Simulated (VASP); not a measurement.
# HgPd (P4/mmm) in VASP: notebook

Runs on HgPd. Level: PBEsol. Tasks: relaxation of shape and atoms at fixed volume.

All numbers are computed with VASP 6.6.1; they aren't measurements. Logs are shortened: lines on timing, memory, paths and dates and some standing lists are left out, and cuts for length are marked.

### 1 The cell of the first run

The structure is tetragonal, space group P4/mmm (No. 123). The conventional cell has a = 2.948 Å, b = 2.948 Å, c = 3.666 Å, α = 90.00°, β = 90.00°, γ = 90.00°. Hg (site symmetry 4/mmm) has 8 Pd at 2.78 Å and 6 Hg at 2.95 to 3.67 Å within 3.7 Å. Within 3.7 Å of Pd (site symmetry 4/mmm) lie 8 Hg at 2.78 Å and 6 Pd at 2.95 to 3.67 Å.

### 2 Relaxation of shape and atoms at fixed volume, PBEsol (15.93 Å³/atom)

The input, INCAR:

```
SYSTEM = HgPd
  PREC = Accurate
  ENCUT = 600
  EDIFF = 1E-6
  ISMEAR = 0
  SIGMA = 0.1
  LREAL = .FALSE.
  LASPH = .TRUE.
  NELM = 80
  ALGO = Fast
  ISIF = 4
  LWAVE = .FALSE.
  LCHARG = .FALSE.
  GGA = PS
  IBRION = 2
  NSW = 50
  EDIFFG = -0.01
```

The input, KPOINTS:

```
Automatic mesh
0
G
  14 14 12
  0 0 0
```

The input, POSCAR:

```
HgPd
1.0
    2.9480307495      0.0000000000      0.0000000000
    0.0000000000      2.9480307495      0.0000000000
    0.0000000000      0.0000000000      3.6659636823
Hg Pd
1 1
Direct
    0.0000000000      0.0000000000      0.0000000000
    0.5000000000      0.5000000000      0.5000000000
```

Potentials or basis: VASP PAW PBE potentials, release 64 (Hg, Pd).

The run is started by

```console
$ cat potpaw_PBE.64/Hg/POTCAR potpaw_PBE.64/Pd/POTCAR > POTCAR
$ mpirun -np 1 vasp_std > vasp.out
```

OUTCAR:

```text
SYSTEM = HgPd
   PREC = Accurate
   ENCUT = 600
   EDIFF = 1E-6
   ISMEAR = 0
   LREAL = .FALSE.
   LASPH = .TRUE.
   NELM = 80
   ISIF = 4
   GGA = PS
   IBRION = 2
   NSW = 50
   EDIFFG = -0.01

 ion  position               nearest neighbor table
   1  0.000  0.000  0.000-   2 2.78   2 2.78   2 2.78   2 2.78   2 2.78   2 2.78   2 2.78   2 2.78

   2  0.500  0.500  0.500-   1 2.78   1 2.78   1 2.78   1 2.78   1 2.78   1 2.78   1 2.78   1 2.78

  LATTYP: Found a simple tetragonal cell.
 ALAT       =     2.9480307495
 C/A-ratio  =     1.2435296623

  Lattice vectors:

 A1 = (   2.9480307495,   0.0000000000,   0.0000000000)
 A2 = (   0.0000000000,   2.9480307495,   0.0000000000)
 A3 = (   0.0000000000,   0.0000000000,   3.6659636823)

Analysis of symmetry for initial positions (statically):
=====================================================================
 Subroutine PRICEL returns:
 Original cell was already a primitive cell.

 Routine SETGRP: Setting up the symmetry group for a
 simple tetragonal supercell.

 Subroutine GETGRP returns: Found 16 space group operations
 (whereof 16 operations were pure point group operations)
 out of a pool of 16 trial point group operations.

The static configuration has the point symmetry D_4h.

Analysis of symmetry for dynamics (positions and initial velocities):
=====================================================================
 Subroutine PRICEL returns:
 Original cell was already a primitive cell.

 Routine SETGRP: Setting up the symmetry group for a
 simple tetragonal supercell.

 Subroutine GETGRP returns: Found 16 space group operations
 (whereof 16 operations were pure point group operations)
 out of a pool of 16 trial point group operations.

The dynamic configuration has the point symmetry D_4h.

 Subroutine INISYM returns: Found 16 space group operations
 (whereof 16 operations are pure point group operations),
 and found     1 'primitive' translations

----------------------------------------------------------------------------------------

                                     Primitive cell

  volume of cell :      31.8605

  direct lattice vectors                    reciprocal lattice vectors
     2.948030749  0.000000000  0.000000000     0.339209488  0.000000000  0.000000000
[... 150 lines left out ...]
 -----------------------------------------------------------------------------
  energy-cutoff  :      600.00
  volume of cell :       31.86
      direct lattice vectors                 reciprocal lattice vectors
     2.948030749  0.000000000  0.000000000     0.339209488  0.000000000  0.000000000
     0.000000000  2.948030749  0.000000000     0.000000000  0.339209488  0.000000000
     0.000000000  0.000000000  3.665963682     0.000000000  0.000000000  0.272779571

 POSITION                                       TOTAL-FORCE (eV/Angst)
 -----------------------------------------------------------------------------------
      0.00000      0.00000      0.00000         0.000000      0.000000      0.000000
      1.47402      1.47402      1.83298         0.000000      0.000000      0.000000
 -----------------------------------------------------------------------------------
    total drift:                                0.000000      0.000000     -0.000000

  FREE ENERGIE OF THE ION-ELECTRON SYSTEM (eV)
  ---------------------------------------------------
  free  energy   TOTEN  =        -6.9045614359 eV

  energy  without entropy=       -6.9026986843  energy(sigma->0) =       -6.90363006

--------------------------------------- Ionic step        2  -------------------------------------------

 number of electron      22.0000001 magnetization

 Free energy of the ion-electron system (eV)
  ---------------------------------------------------
  ext. energy  EPLUGINS =         0.00000000
  ---------------------------------------------------
  free energy    TOTEN  =        -6.90457647 eV

  energy without entropy =       -6.90272835  energy(sigma->0) =       -6.90365241

 E-fermi :   7.6124     XC(G=0): -13.1022

 val. band max:        7.5944331341   @ k =   0.1429   0.1429   0.3333
 cond. band min:       7.6369444406   @ k =   0.5000   0.0000   0.2500
 fundamental gap:      0.0425113065
 Fermi energy:         7.6123650079

 k-point     1 :       0.0000    0.0000    0.0000
  band No.  band energies     occupation
      1      -2.7801      2.00000
      2      -1.4224      2.00000
      3      -1.0968      2.00000
      4       0.4159      2.00000
      5       0.4159      2.00000
      6       1.0283      2.00000
      7       3.9306      2.00000
      8       4.6936      2.00000
      9       6.0600      2.00000
     10       6.0600      2.00000
     11       6.2090      2.00000
     12       9.9572      0.00000
     13      16.1976      0.00000
     14      16.1976      0.00000
[... 401 lines left out ...]
      2      -0.4009      2.00000
      3      -0.3818      2.00000
      4      -0.0531      2.00000
      5       0.0761      2.00000
      6       1.6429      2.00000
      7       4.5969      2.00000
      8       4.6553      2.00000
      9       4.7667      2.00000
     10       5.5412      2.00000
     11       5.8182      2.00000
     12       9.7257      0.00000
     13      14.9786      0.00000
     14      15.9658      0.00000
     15      17.9709      0.00000

 [... further k-points ...]
[... 5 lines left out ...]
  --------------------------------------------------------------------------------------
  -------------------------------------------------------------------------------------
  Total        2.4393485      2.4393485      2.4657498      0.0000000     -0.0000000     -0.0000000
  in kB      122.6682757    122.6682757    123.9959225      0.0000000     -0.0000000     -0.0000000
  external PRESSURE =     123.1108247 kB  Pullay stress =       0.0000000 kB

 VOLUME and BASIS-vectors are now :
 -----------------------------------------------------------------------------
  energy-cutoff  :      600.00
  volume of cell :       31.86
      direct lattice vectors                 reciprocal lattice vectors
     2.947266104  0.000000000  0.000000000     0.339297493  0.000000000 -0.000000000
     0.000000000  2.947266104  0.000000000     0.000000000  0.339297493  0.000000000
     0.000000000  0.000000000  3.667866142    -0.000000000 -0.000000000  0.272638085

 POSITION                                       TOTAL-FORCE (eV/Angst)
 -----------------------------------------------------------------------------------
      0.00000      0.00000      0.00000         0.000000      0.000000      0.000000
      1.47363      1.47363      1.83393        -0.000000      0.000000      0.000000
 -----------------------------------------------------------------------------------
    total drift:                                0.000000      0.000000     -0.000000

  FREE ENERGIE OF THE ION-ELECTRON SYSTEM (eV)
  ---------------------------------------------------
  free  energy   TOTEN  =        -6.9045764749 eV

  energy  without entropy=       -6.9027283477  energy(sigma->0) =       -6.90365241

 reached required accuracy - stopping structural energy minimisation
```

OSZICAR:

```text
N       E                     dE             d eps       ncg     rms          rms(c)
DAV:   1     0.163154822192E+03    0.16315E+03   -0.13296E+04  7672   0.166E+03
DAV:   2    -0.449125100805E+01   -0.16765E+03   -0.16065E+03  7770   0.360E+02
DAV:   3    -0.730506305493E+01   -0.28138E+01   -0.28072E+01  9478   0.553E+01
DAV:   4    -0.731504445930E+01   -0.99814E-02   -0.99808E-02  8645   0.280E+00
DAV:   5    -0.731515803079E+01   -0.11357E-03   -0.11357E-03  9744   0.343E-01    0.121E+01
RMM:   6    -0.696172900607E+01    0.35343E+00   -0.67908E-01  7560   0.751E+00    0.868E+00
RMM:   7    -0.691375507902E+01    0.47974E-01   -0.15044E-01  7560   0.334E+00    0.288E+00
RMM:   8    -0.690597511848E+01    0.77800E-02   -0.24323E-02  7560   0.125E+00    0.930E-01
RMM:   9    -0.690457825465E+01    0.13969E-02   -0.35578E-03  7560   0.674E-01    0.951E-02
RMM:  10    -0.690455947764E+01    0.18777E-04   -0.21593E-04  7561   0.133E-01    0.263E-02
RMM:  11    -0.690456069285E+01   -0.12152E-05   -0.37905E-05  7558   0.532E-02    0.960E-03
RMM:  12    -0.690456170724E+01   -0.10144E-05   -0.79747E-06  6409   0.238E-02    0.795E-03
RMM:  13    -0.690456143587E+01    0.27137E-06   -0.30638E-06  5481   0.163E-02
   1 F= -.69045614E+01 E0= -.69036301E+01  d E =-.690456E+01
       N       E                     dE             d eps       ncg     rms          rms(c)
DAV:   1    -0.690461474424E+01   -0.53037E-04   -0.28526E-03  9233   0.475E-01    0.349E-02
RMM:   2    -0.690458807114E+01    0.26673E-04   -0.12029E-05  7512   0.325E-02    0.185E-02
RMM:   3    -0.690457651647E+01    0.11555E-04   -0.12424E-05  7551   0.291E-02    0.544E-03
RMM:   4    -0.690457647490E+01    0.41578E-07   -0.11020E-06  4456   0.930E-03
   2 F= -.69045765E+01 E0= -.69036524E+01  d E =-.150390E-04
```

CONTCAR:

```text
HgPd
   1.00000000000000
     2.9472661035918790    0.0000000000000000    0.0000000000000000
     0.0000000000000000    2.9472661035918790    0.0000000000000000
     0.0000000000000000    0.0000000000000000    3.6678661421799847
  Hg              Pd
     1     1
Direct
     0.0000000000000000    0.0000000000000000    0.0000000000000000
     0.5000000000000000    0.5000000000000000    0.5000000000000000

  0.00000000E+00  0.00000000E+00  0.00000000E+00
  0.00000000E+00  0.00000000E+00  0.00000000E+00
```

Wall time 44 s (1 thread of Intel Xeon 6975P-C (Granite Rapids), shared host); peak memory 0.28 GiB.

Results:

* Free energy: -6.9046 eV
* Energy gained by relaxing: 0.0 meV/atom
* Ionic steps: 2
* Pressure after relaxing: 12.3 GPa
* Band gap on the k mesh: zero (bands 11 and 12 overlap by 4.12 eV)

Final structure:
```cif
data_structure
_symmetry_space_group_name_H-M 'P 1'
_symmetry_Int_Tables_number 1
_cell_length_a 2.9473
_cell_length_b 2.9473
_cell_length_c 3.6679
_cell_angle_alpha 90.000
_cell_angle_beta 90.000
_cell_angle_gamma 90.000
_cell_volume 31.86
loop_
_atom_site_label
_atom_site_type_symbol
_atom_site_fract_x
_atom_site_fract_y
_atom_site_fract_z
_atom_site_occupancy
Hg1 Hg 0.00000 0.00000 0.00000 1
Pd1 Pd 0.50000 0.50000 0.50000 1
```

Levels at points of the mesh, in eV from the Fermi level:
```tsv
k point	band 7	band 8	band 9	band 10	band 11	band 12	band 13	band 14	band 15
(0.00, 0.00, 0.00)	-3.68	-2.92	-1.55	-1.55	-1.40	2.34	8.59	8.59	8.80
(0.50, 0.00, 0.00)	-3.87	-3.81	-3.56	-2.63	-2.10	0.34	10.12	10.53	11.40
(0.50, 0.50, 0.00)	-1.79	-1.70	-1.70	-0.79	-0.19	-0.19	3.72	6.96	10.47
(0.00, 0.00, 0.50)	-5.96	-4.19	-2.55	-2.55	-2.13	-1.60	13.51	13.51	14.76
(0.50, 0.00, 0.50)	-3.30	-1.85	-1.76	-1.54	-1.41	-1.10	2.26	4.86	13.88
(0.50, 0.50, 0.50)	-4.45	-4.45	-1.83	-0.78	1.95	5.64	5.64	6.68	6.68
```

Caveat: the PAW data sets were made with another functional, which shifts forces and pressure a little; spin-orbit coupling is left out, which moves the levels of the heavy elements.

### 3 Relaxation of shape and atoms at fixed volume, PBEsol (16.44 Å³/atom)

This run uses another cell than the first one, of 16.44 Å³/atom.

The input, INCAR:

```
PREC = Accurate
ENCUT = 600
EDIFF = 1E-7
ISMEAR = 0
SIGMA = 0.1
LREAL = F
LASPH = T
NELM = 60
ALGO = Fast
ISIF = 4
LWAVE = F
LCHARG = F
GGA = PS
IBRION = 2
NSW = 50
EDIFFG = -0.01
```

The input, KPOINTS:

```
Automatic mesh
0
Gamma
  14 14 12
```

The input, POSCAR:

```
HgPd
1.0
    2.9790649327      0.0000000000      0.0000000000
    0.0000000000      2.9790649327      0.0000000000
    0.0000000000      0.0000000000      3.7045556097
Hg Pd
1 1
Direct
    0.0000000000      0.0000000000      0.0000000000
    0.5000000000      0.5000000000      0.5000000000
```

Potentials or basis: VASP PAW PBE potentials, release 64 (Hg, Pd).

The run is started by

```console
$ cat potpaw_PBE.64/Hg/POTCAR potpaw_PBE.64/Pd/POTCAR > POTCAR
$ mpirun -np 1 vasp_std > vasp.out
```

Wall time 38 s (1 thread of Intel Xeon 6975P-C (Granite Rapids), shared host); peak memory 0.28 GiB.

Results (log left out):

```
Free energy             : -6.9628 eV
Pressure after relaxing : 6.1 GPa
Band gap on the k mesh  : zero (bands 11 and 12 overlap by 4.03 eV)
```

Stress tensor (GPa, compression positive):
```
6.08 0.00 0.00
0.00 6.08 0.00
0.00 0.00 6.21
```

Final structure:
```
Hg Pd
1.0
     2.97906    0.00000    0.00000
     0.00000    2.97906    0.00000
     0.00000    0.00000    3.70456
Hg Pd
1 1
Cartesian
  0.0000 0.0000 0.0000
  1.4895 1.4895 1.8523
```

Levels at points of the mesh, in eV from the Fermi level:
```csv
k point,band 7,band 8,band 9,band 10,band 11,band 12,band 13,band 14,band 15
"(0.00, 0.00, 0.00)",-3.54,-2.84,-1.53,-1.53,-1.37,2.37,8.46,8.46,8.48
"(0.50, 0.00, 0.00)",-3.70,-3.63,-3.57,-2.52,-2.02,0.31,9.90,10.27,11.25
"(0.50, 0.50, 0.00)",-1.76,-1.68,-1.68,-0.78,-0.12,-0.12,3.48,6.71,10.30
"(0.00, 0.00, 0.50)",-5.74,-4.00,-2.44,-2.44,-2.04,-1.54,13.21,13.21,14.71
"(0.50, 0.00, 0.50)",-3.18,-1.73,-1.71,-1.51,-1.38,-0.99,2.10,4.65,13.84
"(0.50, 0.50, 0.50)",-4.26,-4.26,-1.76,-0.78,1.79,5.52,5.52,6.53,6.53
```

Caveat: the PAW data sets were made with another functional, which shifts forces and pressure a little; spin-orbit coupling is left out, which moves the levels of the heavy elements.

The gap in the log of VASP goes by the Fermi energy; the results here count the filled bands.